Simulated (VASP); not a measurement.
# VO2F (P1) in VASP: further runs

Runs on VO2F. Level: PBEsol. Tasks: electric field gradients.

All numbers are computed with VASP 6.6.1; they aren't measurements. Logs are shortened: lines on timing, memory, paths and dates and some standing lists are left out, and cuts for length are marked.

**1. The cell of the first run**

The typed cell holds 16 atoms: a = 5.162 Å, b = 5.240 Å, c = 9.094 Å, α = 75.95°, β = 75.50°, γ = 61.37°.

**2. Electric field gradients, PBEsol**

The input, INCAR:

```
PREC = Accurate ; ENCUT = 520
EDIFF = 1E-8 ; ISMEAR = -1
SIGMA = 0.02 ; LREAL = Auto
LASPH = T ; NELM = 100
ALGO = Normal ; ISIF = 2
LWAVE = F ; LCHARG = F
GGA = PS ; LEFG = T
NBANDS = 78
```

The input, KPOINTS:

```
regular mesh
0
Gamma
  6 5 3
```

The input, POSCAR:

```
VO2F
1.0
    5.1624750000      0.0000000000      0.0000000000
    2.5112880000      4.5994230000      0.0000000000
    2.2776680000      1.2720290000      8.7115450000
V O F
4 8 4
Direct
    0.0156110000      0.0403250000      0.9922420000
    0.7472490000      0.8100520000      0.7394630000
    0.4534440000      0.5543030000      0.4946360000
    0.2204240000      0.2959290000      0.2431920000
    0.8064410000      0.9352680000      0.8781430000
    0.9601170000      0.3544220000      0.8820160000
    0.4561870000      0.8526060000      0.3817850000
    0.5548620000      0.1117670000      0.6271690000
    0.0562700000      0.6013590000      0.1285680000
    0.1237950000      0.6934900000      0.6242160000
    0.1994950000      0.0385270000      0.1291800000
    0.3129080000      0.4296510000      0.3734310000
    0.7082510000      0.5297420000      0.6292860000
    0.6296620000      0.1831020000      0.1270890000
    0.8787010000      0.2859320000      0.3767300000
    0.3765830000      0.7835250000      0.8728530000
```

Potentials or basis: VASP PAW PBE potentials, release 64 (V_sv, O, F).

Launch:

```bash
> cat potpaw_PBE.64/V_sv/POTCAR potpaw_PBE.64/O/POTCAR potpaw_PBE.64/F/POTCAR > POTCAR
> mpirun -np 1 vasp_std > vasp.out
```

OUTCAR:

```text
PREC = Accurate
   ENCUT = 520
   EDIFF = 1E-8
   ISMEAR = -1
   LREAL = Auto
   LASPH = T
   NELM = 100
   ISIF = 2
   GGA = PS

 ion  position               nearest neighbor table
   1  0.016  0.040  0.992-   6 1.64  11 1.74  16 1.94  14 1.96   5 1.99   9 2.27
   2  0.747  0.810  0.739-   8 1.66   5 1.70  10 1.84  16 2.04  13 2.07   6 2.30
   3  0.453  0.554  0.495-   7 1.65  10 1.74  12 1.84  13 1.95  15 2.13   8 2.21
   4  0.220  0.296  0.243-   9 1.64  12 1.77  15 1.89  11 1.94  14 1.98   7 2.26
   5  0.806  0.935  0.878-   2 1.70   1 1.99
   6  0.960  0.354  0.882-   1 1.64   2 2.30
   7  0.456  0.853  0.382-   3 1.65   4 2.26
   8  0.555  0.112  0.627-   2 1.66   3 2.21
   9  0.056  0.601  0.129-   4 1.64   1 2.27
  10  0.124  0.693  0.624-   3 1.74   2 1.84
  11  0.199  0.039  0.129-   1 1.74   4 1.94
  12  0.313  0.430  0.373-   4 1.77   3 1.84
  13  0.708  0.530  0.629-   3 1.95   2 2.07
  14  0.630  0.183  0.127-   1 1.96   4 1.98
  15  0.879  0.286  0.377-   4 1.89   3 2.13
  16  0.377  0.784  0.873-   1 1.94   2 2.04

  Warning from LATTYP: Got some problem with cell dimensions!
  Tried to take original basis but could not verify dimensions!
  LATTYP: Found a triclinic cell.
 ALAT       =     5.1624750000
 B/A-ratio  =     1.0283462799
 C/A-ratio  =     1.7615156682
 COS(alpha) =     0.0038926132
 COS(beta)  =     0.2504643669
 COS(gamma) =     0.4993936533

  Lattice vectors:

 A1 = (  -5.1624750000,   0.0000000000,   0.0000000000)
 A2 = (  -2.6511870000,   4.5994230000,   0.0000000000)
 A3 = (  -2.2776680000,  -1.2720290000,  -8.7115450000)

Analysis of symmetry for initial positions (statically):
=====================================================================
 Subroutine PRICEL returns:
 Original cell was already a primitive cell.

 Routine SETGRP: Setting up the symmetry group for a
 triclinic supercell.

 Subroutine GETGRP returns: Found  1 space group operations
 (whereof  1 operations were pure point group operations)
 out of a pool of  2 trial point group operations.

The static configuration has the point symmetry C_1 .

Analysis of symmetry for dynamics (positions and initial velocities):
=====================================================================
 Subroutine PRICEL returns:
 Original cell was already a primitive cell.

 Routine SETGRP: Setting up the symmetry group for a
 triclinic supercell.

 Subroutine GETGRP returns: Found  1 space group operations
 (whereof  1 operations were pure point group operations)
 out of a pool of  2 trial point group operations.

The dynamic configuration has the point symmetry C_1 .

 Subroutine INISYM returns: Found  1 space group operations
 (whereof  1 operations are pure point group operations),
 and found     1 'primitive' translations

----------------------------------------------------------------------------------------

                                     Primitive cell

  volume of cell :     206.8505

  direct lattice vectors                    reciprocal lattice vectors
     5.162475000  0.000000000  0.000000000     0.193705539 -0.105763352 -0.035201891
     2.511288000  4.599423000  0.000000000     0.000000000  0.217418576 -0.031746692
     2.277668000  1.272029000  8.711545000     0.000000000  0.000000000  0.114790201

  length of vectors
     5.162475000  5.240349163  9.093780599     0.223488021  0.219724122  0.114790201

  position of ions in fractional coordinates (direct lattice)
     0.015611000  0.040325000  0.992242000
     0.747249000  0.810052000  0.739463000
     0.453444000  0.554303000  0.494636000
     0.220424000  0.295929000  0.243192000
     0.806441000  0.935268000  0.878143000
     0.960117000  0.354422000  0.882016000
[... 8 lines left out ...]
     0.878701000  0.285932000  0.376730000
     0.376583000  0.783525000  0.872853000

  ion indices of the primitive-cell ions
   primitive index   ion index
                 1           1
                 2           2
[... 91 lines left out ...]
   NFREE  =      0    steps in history (QN), initial steepest desc. (CG)
   ISIF   =      2    stress and relaxation
   ISYM   =      2    0-nonsym 1-usesym 2-fastsym
   POTIM  = 0.5000    time-step for ionic-motion
   TEBEG  =    0.0;   TEEND  =   0.0 temperature during run
   PSTRESS=    0.0 pullay stress
   NELECT =     128.0000    total number of electrons
   NUPDOWN=      -1.0000    fix difference up-down
   EMIN   =  10.00;   EMAX   =-10.00  energy-range for DOS
   EFERMI =   0.00;   METHOD = LEGACY
   ISMEAR =    -1;   SIGMA  =   0.02  broadening in eV -4-tet -1-fermi 0-gaus
   EFERMI_NEDOS =   21; number of points for ismear=-14 and -15
   IALGO  =     38    algorithm
   IMIX   =      4    mixing-type and parameters
     AMIX     =   0.40;   BMIX     =  1.00
     AMIX_MAG =   1.60;   BMIX_MAG =  1.00
  volume/ion in A,a.u.               =      12.93        87.24
  Fermi-wavevector in a.u.,A,eV,Ry     =   1.395059  2.636280 26.479527  1.946190
  Thomas-Fermi vector in A             =   2.518548
   LORBIT       =      0    0 simple, 1 ext, 2 COOP (PROOUT), +10 PAW based schemes
   GGA     = PS    functional components
   LHFCALC =     F    Hartree Fock is set to
   AEXX    =    0.0000 exact exchange contribution
   IVDW    =     0    specifies the selected vdW correction
   LEPSILON=     F    determine dielectric tensor
   LRPA    =     F    only Hartree local field effects (RPA)
 non-spin polarized calculation
  energy-cutoff  :      520.00
  volume of cell :      206.85
 maximum number of plane-waves:      5593
 NGX is ok and might be reduce to    40
   NGX = 19   NGY = 19   NGZ = 33

 number of electron     128.0000013 magnetization

 Free energy of the ion-electron system (eV)
  ---------------------------------------------------
  ext. energy  EPLUGINS =         0.00000000
  ---------------------------------------------------
  free energy    TOTEN  =      -126.48125908 eV

  energy without entropy =     -126.48125908  energy(sigma->0) =     -126.48125908

 E-fermi :   0.9732     XC(G=0):  -9.7800

 val. band max:        0.3701873154   @ k =   0.0000   0.0000   0.0000
 cond. band min:       1.5889301180   @ k =   0.0000  -0.4000   0.3333
 fundamental gap:      1.2187428026
 Fermi energy:         0.9731895683

 k-point     1 :       0.0000    0.0000    0.0000
  band No.  band energies     occupation
      1     -64.2354      2.00000
      2     -64.1494      2.00000
      3     -64.0093      2.00000
      4     -63.8906      2.00000
      5     -38.2366      2.00000
      6     -38.2206      2.00000
[... 1885 lines left out ...]
     75       3.7015      0.00000
     76       3.7910      0.00000

 [... further k-points ...]

 [bands above 76 left out]

------------------------ aborting loop because EDIFF is reached ----------------------------------------

  FORCE on cell =-STRESS in cart. coord.  units (eV):
  Direction    XX          YY          ZZ          XY          YZ          ZX
  --------------------------------------------------------------------------------------
  -------------------------------------------------------------------------------------
  Total      -10.5957277    -11.1644503    -11.9127464     -0.2030679      0.7643406     -0.7153576
  in kB      -82.0700828    -86.4751709    -92.2711604     -1.5728788      5.9202633     -5.5408611
  external PRESSURE =     -86.9388047 kB  Pullay stress =       0.0000000 kB

 VOLUME and BASIS-vectors are now :
 -----------------------------------------------------------------------------
  energy-cutoff  :      520.00
  volume of cell :      206.85
      direct lattice vectors                 reciprocal lattice vectors
     5.162475000  0.000000000  0.000000000     0.193705539 -0.105763352 -0.035201891
     2.511288000  4.599423000  0.000000000     0.000000000  0.217418576 -0.031746692
     2.277668000  1.272029000  8.711545000     0.000000000  0.000000000  0.114790201

 POSITION                                       TOTAL-FORCE (eV/Angst)
 -----------------------------------------------------------------------------------
      2.44186      1.44763      8.64396         0.592469      0.913092     -0.290224
      7.57618      4.66639      6.44187         0.285270      0.956512     -0.168667
      4.85952      3.17867      4.30904        -0.190944      0.938734     -0.247419
      2.43501      1.67045      2.11858        -0.089974      1.026056     -0.299843
      8.51208      5.41872      7.64998        -0.287836     -0.477173     -0.676880
      7.85558      2.75209      7.68372        -0.275437     -0.953348      0.733023
[... 8 lines left out ...]
      6.11240      1.79433      3.28190         0.309361      0.111339     -0.212870
      5.89983      4.71406      7.60390         0.045354      0.359922      0.075907
 -----------------------------------------------------------------------------------
    total drift:                                0.005712      0.006767      0.008760

  FREE ENERGIE OF THE ION-ELECTRON SYSTEM (eV)
  ---------------------------------------------------
  free  energy   TOTEN  =      -126.4812590819 eV

  energy  without entropy=     -126.4812590819  energy(sigma->0) =     -126.48125908

 Electric field gradients (V/A^2)
---------------------------------------------------------------------
 ion       V_xx      V_yy      V_zz      V_xy      V_xz      V_yz
---------------------------------------------------------------------
   1       6.118    10.802   -16.920   -29.828   -63.114    39.232
   2      19.179     4.183   -23.362    12.334   -49.517     3.614
   3      11.725     2.736   -14.461   -33.385    16.160    24.811
   4      29.542   -15.599   -13.943   -29.029   -64.679    11.305
   5      30.924   -36.520     5.596     4.428    -3.150    23.237
   6      -5.131     2.219     2.912   -21.101   -19.611     6.852
[... 8 lines left out ...]
  15      37.494   -35.868    -1.626   -36.209   -89.861    34.276
  16      24.761   -10.927   -13.834   -44.926   -84.371    50.358
---------------------------------------------------------------------

 Electric field gradients after diagonalization (V/A^2)
 (convention: |V_zz| > |V_xx| > |V_yy|)
----------------------------------------------------------------------
 ion       V_xx      V_yy      V_zz     asymmetry (V_yy - V_xx)/ V_zz
----------------------------------------------------------------------
   1     -71.441   -17.237    88.679       0.611
   2      53.235     4.321   -57.556       0.850
   3      41.319     9.137   -50.456       0.638
   4     -61.953   -23.158    85.111       0.456
   5      31.363    15.821   -47.184       0.329
   6     -27.596    -4.244    31.840       0.733
[... 8 lines left out ...]
  15     -74.652   -50.587   125.239       0.192
  16     -83.799   -40.974   124.773       0.343
----------------------------------------------------------------------

           NMR quadrupolar parameters

 Cq : quadrupolar parameter    Cq=e*Q*V_zz/h
 eta: asymmetry parameters     (V_yy - V_xx)/ V_zz
 Q  : nuclear electric quadrupole moment in mb (millibarn)
----------------------------------------------------------------------
 ion       Cq(MHz)       eta       Q (mb)
----------------------------------------------------------------------
   1       0.214       0.611       1.000
   2      -0.139       0.850       1.000
   3      -0.122       0.638       1.000
   4       0.206       0.456       1.000
   5      -0.114       0.329       1.000
   6       0.077       0.733       1.000
[... 8 lines left out ...]
  15       0.303       0.192       1.000
  16       0.302       0.343       1.000
----------------------------------------------------------------------
```

It took 43 min on 1 thread of Intel Xeon Platinum 8488C (Sapphire Rapids), shared host; peak memory 0.61 GiB.

What came out:

```yaml
Free_energy: -126.4813 eV
Pressure: -8.7 GPa
Largest_force: 1.285 eV/Å
Band_gap_on_the_k_mesh: 1.22 eV (least direct gap 1.24 eV)
Largest_electric_field_gradient_by_atom: V +88.7, -57.6, -50.5, +85.1; O -47.2, +31.8, +12.6, -29.0, +27.6, -40.7, -58.3, -51.1; F +119.2, +151.2, +125.2, +124.8 V/Å²
```

Forces in eV/Å, atoms in the order of the input:
```
V    0.592  0.913 -0.290
V    0.285  0.957 -0.169
V   -0.191  0.939 -0.247
V   -0.090  1.026 -0.300
O   -0.288 -0.477 -0.677
O   -0.275 -0.953  0.733
O   -0.528 -0.851  0.709
O    0.559 -0.818  0.688
O    0.363 -0.961  0.772
O    0.086 -0.239 -0.321
O   -0.576  0.148 -0.419
O   -0.028 -0.242 -0.175
F   -0.238  0.184 -0.105
F   -0.026 -0.096 -0.063
F    0.309  0.111 -0.213
F    0.045  0.360  0.076
```

Levels at points of the mesh, in eV from the valence-band top:
| k point | band 60 | band 61 | band 62 | band 63 | band 64 | band 65 | band 66 | band 67 | band 68 | band 69 |
| --- | --- | --- | --- | --- | --- | --- | --- | --- | --- | --- |
| (0.00, 0.00, 0.00) | -0.93 | -0.65 | -0.47 | -0.34 | 0.00 | 1.24 | 2.09 | 2.14 | 2.24 | 2.36 |
| (0.50, 0.00, 0.00) | -1.10 | -0.87 | -0.70 | -0.27 | -0.05 | 1.59 | 2.08 | 2.13 | 2.36 | 2.47 |

Electric field gradients, principal values (V/Å²):
```
atom    least   middle  greatest (by size)
 1 V  -17.237  -71.441              88.679
 2 V    4.321   53.235             -57.556
 3 V    9.137   41.319             -50.456
 4 V  -23.158  -61.953              85.111
 5 O   15.821   31.363             -47.184
 6 O   -4.244  -27.596              31.840
 7 O   -1.039  -11.559              12.598
 8 O    3.438   25.603             -29.041
 9 O   -5.222  -22.376              27.598
10 O    5.311   35.422             -40.733
11 O   24.623   33.696             -58.319
12 O   19.433   31.663             -51.096
13 F  -45.723  -73.496             119.219
14 F  -70.375  -80.787             151.162
15 F  -50.587  -74.652             125.239
16 F  -40.974  -83.799             124.773
```

Caveat: the cell stands under tension; without QUAD_EFG the Cq values of the log hold for a quadrupole moment of 1 mb, not for the nuclei; the PAW data sets were made with another functional, which shifts forces and pressure a little. A k mesh can miss the band edges.

[end of part 1 of 2]
